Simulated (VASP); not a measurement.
# LiHfSe2 (P-3m1) in VASP: single point with PBEsol

Aim: the single point of LiHfSe2 with PBEsol.

All numbers are computed with VASP 6.6.1; they aren't measurements. Logs are shortened: lines on timing, memory, paths and dates and some standing lists are left out, and cuts for length are marked.

## Step 1: The cell of the first run

Symmetry: P-3m1, No. 164, trigonal system. The conventional cell has a = 3.706 Å, b = 3.706 Å, c = 6.600 Å, α = 90.00°, β = 90.00°, γ = 120.00°. Within 3.8 Å of Li (site symmetry -3m) lie 6 Se at 2.71 Å and 2 Hf at 3.30 Å and 6 Li at 3.71 Å. Hf (site symmetry -3m) has 6 Se at 2.70 Å and 2 Li at 3.30 Å and 6 Hf at 3.71 Å within 3.8 Å. Within 4.0 Å of Se (site symmetry 3m) lie 3 Hf at 2.70 Å and 3 Li at 2.71 Å and 12 Se at 3.71 to 3.95 Å.

## Step 2: Single point, PBEsol

INCAR reads:

```
SYSTEM = LiHfSe2
PREC = Accurate ; ENCUT = 750
EDIFF = 1E-6 ; ISMEAR = 0
SIGMA = 0.1 ; LREAL = .False.
LASPH = .True. ; NELM = 120
ALGO = Normal ; ISIF = 2
LWAVE = .False. ; LCHARG = .False.
GGA = PS ; NBANDS = 20
GGA_COMPAT = .False.
```

KPOINTS reads:

```
regular mesh
0
Gamma
  8 8 4
  0 0 0
```

POSCAR reads:

```
LiHfSe2
1.0
    3.7059800000      0.0000000000      0.0000000000
   -1.8529900000      3.2094700000      0.0000000000
    0.0000000000      0.0000000000      6.5995600000
Li Hf Se
1 1 2
Direct
    0.0000000000      0.0000000000      0.5000000000
    0.0000000000      0.0000000000      0.0000000000
    0.3333333333      0.6666666667      0.2483000000
    0.6666666667      0.3333333333      0.7517000000
```

Potentials or basis: VASP PAW PBE potentials, release 64 (Li_sv, Hf_pv, Se).

Command:

```bash
$ cat potpaw_PBE.64/Li_sv/POTCAR potpaw_PBE.64/Hf_pv/POTCAR potpaw_PBE.64/Se/POTCAR > POTCAR
$ mpirun -np 1 vasp_std > vasp.out
```

OUTCAR:

```text
SYSTEM = LiHfSe2
   PREC = Accurate
   ENCUT = 750
   EDIFF = 1E-6
   ISMEAR = 0
   LREAL = .False.
   LASPH = .True.
   NELM = 120
   ISIF = 2
   GGA = PS

 ion  position               nearest neighbor table
   1  0.000  0.000  0.500-
   2  0.000  0.000  0.000-   3 2.70   4 2.70   4 2.70   3 2.70   4 2.70   3 2.70
   3  0.333  0.667  0.248-   2 2.70   2 2.70   2 2.70
   4  0.667  0.333  0.752-   2 2.70   2 2.70   2 2.70

  LATTYP: Found a hexagonal cell.
 ALAT       =     3.7059800000
 C/A-ratio  =     1.7807867285

  Lattice vectors:

 A1 = (   3.7059800000,   0.0000000000,   0.0000000000)
 A2 = (  -1.8529900000,   3.2094700000,   0.0000000000)
 A3 = (   0.0000000000,   0.0000000000,   6.5995600000)

Analysis of symmetry for initial positions (statically):
=====================================================================
 Subroutine PRICEL returns:
 Original cell was already a primitive cell.

 Routine SETGRP: Setting up the symmetry group for a
 hexagonal supercell.

 Subroutine GETGRP returns: Found 12 space group operations
 (whereof 12 operations were pure point group operations)
 out of a pool of 24 trial point group operations.

The static configuration has the point symmetry D_3d.

Analysis of symmetry for dynamics (positions and initial velocities):
=====================================================================
 Subroutine PRICEL returns:
 Original cell was already a primitive cell.

 Routine SETGRP: Setting up the symmetry group for a
 hexagonal supercell.

 Subroutine GETGRP returns: Found 12 space group operations
 (whereof 12 operations were pure point group operations)
 out of a pool of 24 trial point group operations.

The dynamic configuration has the point symmetry D_3d.

 Subroutine INISYM returns: Found 12 space group operations
 (whereof 12 operations are pure point group operations),
 and found     1 'primitive' translations

----------------------------------------------------------------------------------------

                                     Primitive cell

  volume of cell :      78.4967

  direct lattice vectors                    reciprocal lattice vectors
     3.705980000  0.000000000  0.000000000     0.269834160  0.155788962  0.000000000
    -1.852990000  3.209470000  0.000000000     0.000000000  0.311577924  0.000000000
     0.000000000  0.000000000  6.599560000     0.000000000  0.000000000  0.151525253

  length of vectors
     3.705980000  3.705977553  6.599560000     0.311577718  0.311577924  0.151525253
[... 86 lines left out ...]
   LREAL  =      F    real-space projection
   EDIFFG = 0.1E-04   stopping-criterion for IOM
   NSW    =      0    number of steps for IOM
   IBRION =     -1    ionic relax: 0-MD 1-quasi-New 2-CG
   NFREE  =      0    steps in history (QN), initial steepest desc. (CG)
   ISIF   =      2    stress and relaxation
   ISYM   =      2    0-nonsym 1-usesym 2-fastsym
   POTIM  = 0.5000    time-step for ionic-motion
   TEBEG  =    0.0;   TEEND  =   0.0 temperature during run
   PSTRESS=    0.0 pullay stress
   NELECT =      25.0000    total number of electrons
   NUPDOWN=      -1.0000    fix difference up-down
   EMIN   =  10.00;   EMAX   =-10.00  energy-range for DOS
   EFERMI =   0.00;   METHOD = LEGACY
   ISMEAR =     0;   SIGMA  =   0.10  broadening in eV -4-tet -1-fermi 0-gaus
   EFERMI_NEDOS =   21; number of points for ismear=-14 and -15
   IALGO  =     38    algorithm
   IMIX   =      4    mixing-type and parameters
     AMIX     =   0.40;   BMIX     =  1.00
     AMIX_MAG =   1.60;   BMIX_MAG =  1.00
  volume/ion in A,a.u.               =      19.62       132.43
  Fermi-wavevector in a.u.,A,eV,Ry     =   1.117989  2.112694 17.005928  1.249900
  Thomas-Fermi vector in A             =   2.254617
   LORBIT       =      0    0 simple, 1 ext, 2 COOP (PROOUT), +10 PAW based schemes
   GGA     = PS    functional components
   LHFCALC =     F    Hartree Fock is set to
   AEXX    =    0.0000 exact exchange contribution
   IVDW    =     0    specifies the selected vdW correction
   LEPSILON=     F    determine dielectric tensor
   LRPA    =     F    only Hartree local field effects (RPA)
 non-spin polarized calculation
 Gauss-broadening in eV      SIGMA  =   0.10
  energy-cutoff  :      750.00
  volume of cell :       78.50
 maximum number of plane-waves:      3682
 NGX is ok and might be reduce to    36
   NGX = 17   NGY = 17   NGZ = 29

 number of electron      24.9999998 magnetization

 Free energy of the ion-electron system (eV)
  ---------------------------------------------------
  ext. energy  EPLUGINS =         0.00000000
  ---------------------------------------------------
  free energy    TOTEN  =       -25.49973395 eV

  energy without entropy =      -25.49087328  energy(sigma->0) =      -25.49530361

 E-fermi :   5.0681     XC(G=0): -10.1025

 val. band max:        5.0426409594   @ k =   0.2500   0.1250   0.5000
 cond. band min:       5.1137720768   @ k =   0.2500   0.1250   0.0000
 fundamental gap:      0.0711311174
 Fermi energy:         5.0680591002

 k-point     1 :       0.0000    0.0000    0.0000
  band No.  band energies     occupation
      1     -41.2610      2.00000
      2     -26.6624      2.00000
      3     -26.6529      2.00000
      4     -26.6529      2.00000
      5      -9.8332      2.00000
      6      -8.6973      2.00000
[... 541 lines left out ...]
     19      10.1220      0.00000
     20      11.5106      0.00000

 [... further k-points ...]

------------------------ aborting loop because EDIFF is reached ----------------------------------------

  FORCE on cell =-STRESS in cart. coord.  units (eV):
  Direction    XX          YY          ZZ          XY          YZ          ZX
  --------------------------------------------------------------------------------------
  -------------------------------------------------------------------------------------
  Total       -1.1069980     -1.1069960     -0.4994704      0.0000000      0.0000000      0.0000000
  in kB      -22.5946712    -22.5946314    -10.1945712      0.0000000      0.0000000      0.0000000
  external PRESSURE =     -18.4612913 kB  Pullay stress =       0.0000000 kB

 VOLUME and BASIS-vectors are now :
 -----------------------------------------------------------------------------
  energy-cutoff  :      750.00
  volume of cell :       78.50
      direct lattice vectors                 reciprocal lattice vectors
     3.705980000  0.000000000  0.000000000     0.269834160  0.155788962  0.000000000
    -1.852990000  3.209470000  0.000000000     0.000000000  0.311577924  0.000000000
     0.000000000  0.000000000  6.599560000     0.000000000  0.000000000  0.151525253

 POSITION                                       TOTAL-FORCE (eV/Angst)
 -----------------------------------------------------------------------------------
      0.00000      0.00000      3.29978        -0.000000      0.000000      0.000000
      0.00000      0.00000      0.00000        -0.000000      0.000000      0.000000
     -0.00000      2.13965      1.63867        -0.000000     -0.000000     -0.030213
      1.85299      1.06982      4.96089         0.000000      0.000000      0.030213
 -----------------------------------------------------------------------------------
    total drift:                               -0.000000     -0.000000      0.000000

  FREE ENERGIE OF THE ION-ELECTRON SYSTEM (eV)
  ---------------------------------------------------
  free  energy   TOTEN  =       -25.4997339520 eV

  energy  without entropy=      -25.4908732757  energy(sigma->0) =      -25.49530361
```

It took 3.1 min on 1 thread of Intel Xeon 8481C, shared host; peak memory 0.32 GiB.

What came out:

```
Free energy            : -25.4997 eV
Pressure               : -1.8 GPa
Largest force          : 0.030 eV/Å
Band gap on the k mesh : zero (an odd number of electrons rules out a gap without spin polarisation)
```

Forces on the atoms (eV/Å):
```
Li   0.000  0.000  0.000
Hf   0.000  0.000  0.000
Se   0.000  0.000 -0.030
Se   0.000  0.000  0.030
```

Caveat: the PAW data sets were made with another functional, which shifts forces and pressure a little; spin-orbit coupling is left out, which moves the levels of the heavy elements; an odd number of electrons without spin polarisation forces a metal; a magnetic or distorted state may lie lower.

The gap in the log of VASP goes by the Fermi energy; the results here count the filled bands.